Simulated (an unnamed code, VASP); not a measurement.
## NaCl: VASP beside the unnamed code

One calculation is typed for both programs; each brings its own data sets and cutoff. How far apart do they land? The cell is taken from a series of VASP runs on this material, whose earlier steps may have relaxed, scaled or displaced it; both programs get it as it stands.

Program: the unnamed code. Level of theory: plane waves, with VASP 6.6.1 beside it; single point at PBEsol, single point at PBEsol, spin-orbit coupling and band structure at PBEsol. Results are calculated unless marked as measured.

## (1) Starting point

The structure is cubic, space group Pm-3m (No. 221). The conventional cell has a = 3.502 Å, b = 3.502 Å, c = 3.502 Å, α = 90.00°, β = 90.00°, γ = 90.00°. Nearest to Na lie 8 Cl at 3.03 Å. Cl has 8 Na at 3.03 Å nearest. Farther neighbours and most contacts between anions are not listed.

## (2) the unnamed code: single point, PBEsol

The unnamed code runs on its default PAW (the set named soft_2) files.

A single point gives forces, pressure and levels at one fixed geometry, so differences don't come from the geometry; what else differs is listed under the comparison.

File input.yaml:

```yaml
crystal:
  lattice:
    - [3.50219, 0.0, 0.0]
    - [0.0, 3.50219, 0.0]
    - [0.0, 0.0, 3.50219]
  atoms:
    - { symbol: Na, position: [0.0, 0.0, 0.0] }
    - { symbol: Cl, position: [0.5, 0.5, 0.5] }
hamiltonian:
  xc: pbesol
  pseudopotentials: { kind: paw }
kpoints:
  mp_grid: { grid: [8, 8, 8] }
scf:
  occupations: { method: gaussian, width: 0.02 }
  n_extra_bands: 4
output:
  forces: true
  stress: true
  eigenvalues: true
```

Command:

```
> dft run input.yaml --threads 2 --pin off --max-ram 4608MiB --backend cpu --events-out ev --progress --plain --runs-dir out
```

Numbers of over 12 decimals in the logs are rounded to 6 here.

What it wrote:

```text
scf.n_extra_bands = 4 over 8 filled bands (N_el = 16.0): the run solves 12 bands
Engine: dft, aarch64-unknown-linux-gnu
Pseudopotentials: kind: paw
Pseudopotential: Na, paw, valence charge 9, recommended cutoff 420 eV (normal), Na.paw
Pseudopotential: Cl, paw, valence charge 7, recommended cutoff 420 eV (normal), Cl.paw
Functional definition: PBEsol
  exchange = pbesol_x
  correlation = pbesol_c
Crystal: 2 atoms, lattice volume = 42.956 Å³
Basis set: ecut = 420 eV, 847 PW (Γ), exchange–correlation on 48×48×48 points (8 copies of the dense FFT grid, shifted against one another)
Bands: 12, of which v1, the nominal top of the filled ones, is band 8 counted from 1 (7 counted from 0)
Symmetry: 48 space group operations
Space group: Pm-3m (ITA 221), of the structure as read, at distance tolerance 3.5e-5 Å
k-points: 35 of 512
Non-local potential: Na, projectors of the file, l = 0: 3, l = 1: 2, l = 2: 1
Non-local potential: Cl, projectors of the file, l = 0: 2, l = 1: 2, l = 2: 2
PAW form: soft (Blöchl's): semilocal exchange-correlation on the pseudo side does not see the compensation charge
PAW frozen core: Na, regenerated for the run's functional, and the local potential with it (the file was generated under x = pbe(κ = 0.804, μ = 0.219515), c = pbe(β = 0.066725))
PAW frozen core: Cl, regenerated for the run's functional, and the local potential with it (the file was generated under x = pbe(κ = 0.804, μ = 0.219515), c = pbe(β = 0.066725))
PAW one-centre angular grid: Na, 110 points (default); XC on 64 Gauss nodes
PAW one-centre angular grid: Cl, 110 points (default); XC on 64 Gauss nodes
Initial density: superposition of atomic densities (neutral atoms: chi_scale 0, normalization atom), corrected by the library's trained network
Initial wavefunctions: pseudopotential atomic-orbital guess
Functional: x = pbesol(κ = 0.804, μ = 0.123457), c = pbesol(β = 0.046)
SCF iter   1: F=—  HF=-2540.012663 eV  |F-HF|=—  |Δ(HF+E_count)|=         —  Δρ=3.17e-3  dr2=4.91e-3  ethr=1.77e-3  ⟨swp⟩=6.0  Hψ=2489  notcnv=0
preconditioner: auto → none  [insulator: Δε(μ)=3.755 eV  Ē_g=13.229 eV  σ=0.020 eV  W_gap=1.00  n_scr=6 (ndim 8)  ℏωp=16.0 eV  f_vac=0.013  D(μ)=0.00/eV (n_scr^D=0)  ε∞_Penn≈2.5]
SCF iter   2: F=—  HF=-2540.009529 eV  |F-HF|=—  |Δ(HF+E_count)|=   3.13e-3  Δρ=1.30e-3  dr2=9.07e-4  ethr=3.07e-5  ⟨swp⟩=2.4  Hψ=992  notcnv=0
SCF iter   3: F=—  HF=-2540.009422 eV  |F-HF|=—  |Δ(HF+E_count)|=   1.07e-4  Δρ=7.65e-4  dr2=3.44e-4  ethr=5.67e-6  ⟨swp⟩=2.0  Hψ=700  notcnv=0
SCF iter   4: F=—  HF=-2540.009298 eV  |F-HF|=—  |Δ(HF+E_count)|=   1.24e-4  Δρ=1.30e-4  dr2=5.40e-6  ethr=2.15e-6  ⟨swp⟩=2.0  Hψ=522  notcnv=0
SCF iter   5: F=—  HF=-2540.009269 eV  |F-HF|=—  |Δ(HF+E_count)|=   2.88e-5  Δρ=5.46e-5  dr2=2.11e-6  ethr=3.37e-8  ⟨swp⟩=2.1  Hψ=566  notcnv=0
SCF iter   6: F=—  HF=-2540.009268 eV  |F-HF|=—  |Δ(HF+E_count)|=   5.10e-7  Δρ=1.93e-5  dr2=2.53e-7  ethr=1.32e-8  ⟨swp⟩=2.0  Hψ=498  notcnv=0
SCF iter   7: F=-2540.009268 eV  HF=-2540.009268 eV  |F-HF|=5.60e-9  |Δ(HF+E_count)|=   6.22e-8  Δρ=3.97e-6  dr2=1.00e-8  ethr=6.25e-10  ⟨swp⟩=4.0  Hψ=1225  notcnv=0
SCF 1 converged in 7 iterations: F = -2540.009268 eV  dr2 = 1.00e-8
  greatest PAW one-centre occupation: 0.999 electrons in one spin orbital (limit 2), on the Na atom at site 0 (counted from 0), in its partial waves of l = 0
SCF converged after 7 iterations
Free energy (F): -2540.009268 eV
Harris-Foulkes:  -2540.009268 eV  (|F-HF|=5.60e-9)
Internal energy: -2540.009268 eV  (E = F + TS)
E sigma→0 (E₀):  -2540.009268 eV
Fermi energy:    4.205691 eV
--- Per-component energies (eV) ---
  E_band       = -228.633706
  E_kinetic    = 282.130709
  E_local      = -1474.194048  (includes V_loc(G=0)·N_el)
  E_nonlocal   = 144.649827
  E_hartree    = 513.414973
  E_xc         = -144.854795
  E_vxc        = -171.666682  (∫ρ·V_xc dr)
  E_paw        = -895.281158  (= ΣΔE_a)
  E_vpaw       = -36.383944  (= ΣTr[D̂ρ^β])
  E_aug_tail   = 0.000071  (compensation charges beyond the density's cutoff)
  E_ewald      = -966.007972
  E_core_change = 0.133126  (= ΣΔE_core)
  E_smearing   = -0.000000  (= −TS)
  E_closure    = 0.000000  (closes the sum)
  Σ components = -2540.009268   (vs F -2540.009268, Δ=0.00e0)
--- Forces (eV/Å), atoms counted from 1 ---
  atom   1  Na    -0.00000000     0.00000000     0.00000000
  atom   2  Cl     0.00000000    -0.00000000     0.00000000
  max |Σ_I F_I| component: 6.17e-30 eV/Å
--- Stress (GPa, compression-positive) ---
       -1.224327      -0.000000       0.000000
       -0.000000      -1.224327       0.000000
        0.000000       0.000000      -1.224327
  P = ⅓ Tr σ = -1.2243 GPa (-12.243 kbar)
--- Band table (eV; the first three rows and the last of 35) ---
  k-point 0: bands = [... 4 lower, -11.0826, 1.7858, 1.7858, 1.7858, 6.1254, 10.6326, 10.6326, 17.7827]
  k-point 1: bands = [... 4 lower, -11.0329, 1.2812, 1.8192, 1.8192, 6.5791, 10.8022, 10.9711, 16.3808]
  k-point 2: bands = [... 4 lower, -10.9084, 0.3318, 1.9020, 1.9020, 7.4837, 11.2960, 11.4846, 15.0918]
  k-point 34: bands = [... 4 lower, -10.1728, 0.4072, 0.4072, 0.4072, 9.2200, 9.2200, 9.2200, 13.9703]
```

Run time: 1.1 s. Hardware: 2 threads of Arm Neoverse N1, shared host; peak memory 0.26 GiB; 1.9 s of CPU time.

The run ends at a pressure of -1.22 GPa.

## (3) VASP: single point, PBEsol

The same cell, functional, mesh and smearing now go to VASP, with its own data sets and cutoff.

Lines of VASP's logs that name or quote its potential files are left out.

File INCAR:

```
SYSTEM = NaCl
PREC = Accurate
ENCUT = 400
EDIFF = 1E-08
NELM = 100
ISMEAR = 0
SIGMA = 0.02
LREAL = .FALSE.
ALGO = Normal
GGA = PS
NBANDS = 13
LORBIT = 11
LWAVE = .FALSE.
LCHARG = .FALSE.
KPAR = 4
```

File POSCAR:

```
NaCl
1.0
    3.5021900000      0.0000000000      0.0000000000
    0.0000000000      3.5021900000      0.0000000000
    0.0000000000      0.0000000000      3.5021900000
Na Cl
1 1
Direct
    0.0000000000      0.0000000000      0.0000000000
    0.5000000000      0.5000000000      0.5000000000
```

File KPOINTS:

```
Automatic mesh
0
Gamma
8 8 8
0 0 0
```

File KPOINTS_OPT:

```
points round the band edges
26
Reciprocal
  0.5000000000   0.5000000000   0.0000000000 1
  0.0000000000   0.0000000000   0.0000000000 1
  0.4955408732   0.5000000000   0.0000000000 1
  0.5044591268   0.5000000000   0.0000000000 1
  0.5000000000   0.4955408732   0.0000000000 1
  0.5000000000   0.5044591268   0.0000000000 1
  0.5000000000   0.5000000000  -0.0044591268 1
  0.5000000000   0.5000000000   0.0044591268 1
  0.4832782745   0.5000000000   0.0000000000 1
  0.5167217255   0.5000000000   0.0000000000 1
  0.5000000000   0.4832782745   0.0000000000 1
  0.5000000000   0.5167217255   0.0000000000 1
  0.5000000000   0.5000000000  -0.0167217255 1
  0.5000000000   0.5000000000   0.0167217255 1
 -0.0044591268   0.0000000000   0.0000000000 1
  0.0044591268   0.0000000000   0.0000000000 1
  0.0000000000  -0.0044591268   0.0000000000 1
  0.0000000000   0.0044591268   0.0000000000 1
  0.0000000000   0.0000000000  -0.0044591268 1
  0.0000000000   0.0000000000   0.0044591268 1
 -0.0167217255   0.0000000000   0.0000000000 1
  0.0167217255   0.0000000000   0.0000000000 1
  0.0000000000  -0.0167217255   0.0000000000 1
  0.0000000000   0.0167217255   0.0000000000 1
  0.0000000000   0.0000000000  -0.0167217255 1
  0.0000000000   0.0000000000   0.0167217255 1
```

Potentials, in the order of the species: Na_pv and Cl (PBE family, release 64).

Command:

```
> mpirun -np 4 vasp_std
```

What it wrote:

```text
[banner, memory and clock lines left out]
running    4 mpi-ranks, on    1 nodes
 distrk:  each k-point on    1 cores,    4 groups
 distr:  one band on    1 cores,    1 groups

 POSCAR found type information on POSCAR NaCl
 POSCAR found :  2 types and       2 ions
|                                                                             |
|               ----> ADVICE to this user running VASP <----                  |
|                                                                             |
|     You enforced a specific xc type in the INCAR file but a different       |
|     [... a line on the potential file left out ...]
|     I HOPE YOU KNOW WHAT YOU ARE DOING!                                     |
|                                                                             |

 LDA part: xc-table for (Slater+PW92), standard interpolation
 POSCAR, INCAR and KPOINTS ok, starting setup
 FFT: planning ... GRIDC
 FFT: planning ... GRID_SOFT
 FFT: planning ... GRID
 WAVECAR not read
 entering main loop
       N       E                     dE             d eps       ncg     rms          rms(c)
DAV:   1     0.849892987224E+02    0.84989E+02   -0.62759E+03   931   0.915E+02
DAV:   2    -0.684413203844E+00   -0.85674E+02   -0.78650E+02  1024   0.236E+02
DAV:   3    -0.683900285551E+01   -0.61546E+01   -0.61188E+01  1155   0.644E+01
DAV:   4    -0.693562467707E+01   -0.96622E-01   -0.96578E-01  1005   0.893E+00
DAV:   5    -0.693780274740E+01   -0.21781E-02   -0.21780E-02  1151   0.130E+00    0.212E+00
DAV:   6    -0.674989123242E+01    0.18791E+00   -0.26777E-01  1146   0.386E+00    0.143E+00
DAV:   7    -0.672409816898E+01    0.25793E-01   -0.75217E-02  1235   0.193E+00    0.950E-01
DAV:   8    -0.672307560394E+01    0.10226E-02   -0.87467E-03   955   0.934E-01    0.348E-01
DAV:   9    -0.672289823942E+01    0.17736E-03   -0.37437E-04  1085   0.150E-01    0.187E-01
DAV:  10    -0.672292155666E+01   -0.23317E-04   -0.21659E-04  1005   0.906E-02    0.226E-02
DAV:  11    -0.672291857267E+01    0.29840E-05   -0.11951E-05  1065   0.268E-02    0.594E-03
DAV:  12    -0.672291864332E+01   -0.70652E-07   -0.90919E-07  1020   0.678E-03    0.507E-03
DAV:  13    -0.672291883101E+01   -0.18769E-06   -0.68062E-08  1070   0.176E-03    0.166E-04
DAV:  14    -0.672291881920E+01    0.11805E-07   -0.22326E-09   625   0.615E-04    0.561E-05
DAV:  15    -0.672291881853E+01    0.67462E-09   -0.17243E-10   555   0.146E-04
   1 F= -.67229188E+01 E0= -.67229188E+01  d E =-.111850E-16
 Start KPOINTS_OPT (optional k-point list driver)
k-point batch [1-26\26]
       N       E                     dE             ncg
DAV:   1    -0.167042385446E+04   -0.83758E+04      692
DAV:   2    -0.375248715658E+04   -0.20821E+04      731
DAV:   3    -0.391525716632E+04   -0.16277E+03      831
DAV:   4    -0.391767778571E+04   -0.24206E+01      741
DAV:   5    -0.391773278747E+04   -0.55002E-01      831
DAV:   6    -0.391773477087E+04   -0.19834E-02      764
DAV:   7    -0.391773485630E+04   -0.85428E-04      865
DAV:   8    -0.391773485981E+04   -0.35126E-05      776
DAV:   9    -0.391773485997E+04   -0.16124E-06      772
DAV:  10    -0.391773485998E+04   -0.82505E-08      509
```

OUTCAR, selected parts (step 3):

```text
ion  position               nearest neighbor table
   1  0.000  0.000  0.000-
   2  0.500  0.500  0.500-

  LATTYP: Found a simple cubic cell.
 ALAT       =     3.5021900000

 Subroutine GETGRP returns: Found 48 space group operations
 (whereof 48 operations were pure point group operations)

The static configuration has the point symmetry O_h .

 Found     35 irreducible k-points:

   k-points           NKPTS =     35   k-points in BZ     NKDIM =     35   number of bands    NBANDS=     13

   dimension x,y,z NGX =    24 NGY =   24 NGZ =   24
   dimension x,y,z NGXF=    48 NGYF=   48 NGZF=   48

   ENCUT  =  400.0 eV  29.40 Ry    5.42 a.u.   5.71  5.71  5.71*2*pi/ulx,y,z

   NELECT =      14.0000    total number of electrons

 k-points in reciprocal lattice and weights: Automatic mesh
   0.00000000  0.00000000  0.00000000       0.002
   0.12500000  0.00000000  0.00000000       0.012
   0.25000000  0.00000000  0.00000000       0.012
   0.37500000  0.00000000  0.00000000       0.012
   0.50000000  0.00000000  0.00000000       0.006
   0.12500000  0.12500000  0.00000000       0.023
   0.25000000  0.12500000  0.00000000       0.047
   0.37500000  0.12500000  0.00000000       0.047
   0.50000000  0.12500000  0.00000000       0.023
[...]
0.50000000  0.50000000  0.37500000       0.012
   0.50000000  0.50000000  0.50000000       0.002

 average (electrostatic) potential at core
       1 -47.2064       2 -93.1121

 E-fermi :   0.4802

 k-point     1 :       0.0000    0.0000    0.0000
  band No.  band energies     occupation
    ...
      3     -21.5097      2.00000
      4     -13.0001      2.00000
      5      -0.1286      2.00000
      6      -0.1286      2.00000
      7      -0.1286      2.00000
      8       4.2060      0.00000
      9       8.7802      0.00000
     10       8.7802      0.00000
     11      15.9540      0.00000
     12      15.9540      0.00000
    ...

 k-point     2 :       0.1250    0.0000    0.0000
  band No.  band energies     occupation
    ...
      3     -21.5094      2.00000
      4     -12.9501      2.00000
      5      -0.6344      2.00000
      6      -0.0952      2.00000
      7      -0.0952      2.00000
      8       4.6606      0.00000
      9       8.9526      0.00000
     10       9.1167      0.00000
     11      14.6473      0.00000
     12      14.6473      0.00000
    ...

 k-point     3 :       0.2500    0.0000    0.0000
  band No.  band energies     occupation
    ...
      3     -21.5083      2.00000
      4     -12.8247      2.00000
      5      -1.5857      2.00000
      6      -0.0124      2.00000
      7      -0.0124      2.00000
      8       5.5676      0.00000
      9       9.4561      0.00000
     10       9.6102      0.00000
     11      13.3353      0.00000
     12      13.3353      0.00000
    ...

  Total       -0.3762892     -0.3762892     -0.3762892     -0.0000000     -0.0000000      0.0000000
  in kB      -14.0350261    -14.0350261    -14.0350261     -0.0000000     -0.0000000      0.0000000
  external PRESSURE =     -14.0350261 kB  Pullay stress =       0.0000000 kB

  energy-cutoff  :      400.00
  volume of cell :       42.96
      direct lattice vectors                 reciprocal lattice vectors
     3.502190000  0.000000000  0.000000000     0.285535622  0.000000000  0.000000000
     0.000000000  3.502190000  0.000000000     0.000000000  0.285535622  0.000000000
     0.000000000  0.000000000  3.502190000     0.000000000  0.000000000  0.285535622

 POSITION                                       TOTAL-FORCE (eV/Angst)
 -----------------------------------------------------------------------------------
      0.00000      0.00000      0.00000         0.000000      0.000000      0.000000
      1.75110      1.75110      1.75110         0.000000      0.000000      0.000000
 -----------------------------------------------------------------------------------
    total drift:                                0.000000     -0.000000     -0.000000

  FREE ENERGIE OF THE ION-ELECTRON SYSTEM (eV)
  ---------------------------------------------------
  free  energy   TOTEN  =        -6.7229188185 eV

  energy  without entropy=       -6.7229188185  energy(sigma->0) =       -6.72291882

 total charge
# of ion       s       p       d       tot
------------------------------------------
    1        0.034   5.972   0.000   6.006
    2        1.582   3.529   0.000   5.111
--------------------------------------------------
tot          1.617   9.500   0.000  11.117

[... 3 further parts left out ...]
```

The run ends at a pressure of -1.40 GPa.

## (4) Side by side

Known differences besides the potentials themselves: the data sets hold 16 valence electrons in the unnamed code (default PAW (the set named soft_2) files) and 14 in VASP; the cutoff is 420 eV in the unnamed code and 400 eV in VASP; the unnamed code makes its cores anew for this functional, VASP keeps those of its PBE data sets; VASP leaves aspherical gradient terms in its spheres out (LASPH is not set), the unnamed code keeps them. Total energies have different zeros and are not compared.

Both answers:

```tsv
quantity	unnamed code	VASP	difference
pressure (GPa)	-1.22	-1.40	+0.18
gap on the k mesh (eV)	3.840	3.834	+0.005
```

A gap on the mesh is an upper bound, since the band edges may lie between its points.

## (5) VASP: single point, PBEsol, spin-orbit coupling

With cell and atoms fixed, the geometry can't cause a difference; cores, projectors, grids and the points listed under the comparison can.

Edit INCAR of step 3 so:

```diff
@@ -10,3 +10,8 @@
 GGA = PS
-NBANDS = 13
+LNONCOLLINEAR = .TRUE.
+MAGMOM = 0 0 0 0 0 0
+NBANDS = 26
+GGA_COMPAT = .FALSE.
+LASPH = .TRUE.
+LSORBIT = .TRUE.
 LORBIT = 11
```

POSCAR is that of step 3.

KPOINTS is that of step 3.

KPOINTS_OPT is that of step 3.

Command:

```
> mpirun -np 4 vasp_ncl
```

What it wrote:

```text
[banner, memory and clock lines left out]
running    4 mpi-ranks, on    1 nodes
[...]
[... a notice as in an earlier step ...]

 LDA part: xc-table for (Slater+PW92), standard interpolation
 POSCAR, INCAR and KPOINTS ok, starting setup
[...]
entering main loop
       N       E                     dE             d eps       ncg     rms          rms(c)
DAV:   1     0.118858607490E+03    0.11886E+03   -0.58152E+03  1892   0.934E+02
DAV:   2     0.503121392813E+01   -0.11383E+03   -0.10532E+03  1942   0.281E+02
DAV:   3    -0.664442182248E+01   -0.11676E+02   -0.11539E+02  2246   0.948E+01
DAV:   4    -0.693248532341E+01   -0.28806E+00   -0.28748E+00  2088   0.161E+01
[...]
DAV:  18    -0.672475524094E+01   -0.37734E-07   -0.40889E-08  2208   0.225E-03    0.119E-03
DAV:  19    -0.672475521892E+01    0.22028E-07   -0.38964E-09  1040   0.751E-04    0.155E-04
DAV:  20    -0.672475521377E+01    0.51496E-08   -0.86010E-10  1018   0.283E-04
   1 F= -.67247552E+01 E0= -.67247552E+01  d E =-.248650E-11  mag=     0.0000    -0.0000     0.0000
 Start KPOINTS_OPT (optional k-point list driver)
k-point batch [1-26\26]
       N       E                     dE             ncg
DAV:   1    -0.939759846858E+03   -0.69615E+04     1408
DAV:   2    -0.379676504532E+04   -0.28570E+04     1468
DAV:   3    -0.409201452880E+04   -0.29525E+03     1582
DAV:   4    -0.409885640751E+04   -0.68419E+01     1472
[...]
DAV:   9    -0.409902101959E+04   -0.83258E-06     1710
DAV:  10    -0.409902101962E+04   -0.29833E-07     1482
DAV:  11    -0.409902101962E+04   -0.31387E-08     1066
```

OUTCAR, selected parts (step 5):

```text
  Total       -0.3755991     -0.3755991     -0.3755991     -0.0000000      0.0000000     -0.0000000
  in kB      -14.0092858    -14.0092858    -14.0092858     -0.0000000      0.0000000     -0.0000000
  external PRESSURE =     -14.0092858 kB  Pullay stress =       0.0000000 kB

  FREE ENERGIE OF THE ION-ELECTRON SYSTEM (eV)
  ---------------------------------------------------
  free  energy   TOTEN  =        -6.7247552138 eV

  energy  without entropy=       -6.7247552138  energy(sigma->0) =       -6.72475521

 magnetization (x)
# of ion       s       p       d       tot
------------------------------------------
    1        0.000   0.000   0.000   0.000
    2        0.000   0.000   0.000   0.000
--------------------------------------------------
tot          0.000   0.000   0.000   0.000

 magnetization (y)
# of ion       s       p       d       tot
------------------------------------------
    1       -0.000   0.000   0.000  -0.000
    2       -0.000   0.000   0.000  -0.000
--------------------------------------------------
tot         -0.000   0.000   0.000  -0.000

 magnetization (z)
# of ion       s       p       d       tot
------------------------------------------
    1       -0.000   0.000   0.000   0.000
    2        0.000   0.000   0.000   0.000
--------------------------------------------------
tot         -0.000   0.000   0.000   0.000

[... 2 parts as in an earlier step ...]

[... 2 further parts left out ...]
[key lines of the parts left out:]
E-fermi :   0.4552
```

The run ends at a pressure of -1.40 GPa.

(Part 1 of 2 ends here.)

[Lines on the potential files, build, host, timing and source positions are cut from VASP's logs without a mark.]

[Logs are printed without paths, hosts, clocks, repeated set-up lines and the standing remarks that a program may print on its own settings, such as how far it seeks lower states.]

[Hosts, paths, dates, database ids (printed as entryN), source tags and the programs' standing remarks are cut or masked in the printed files.]
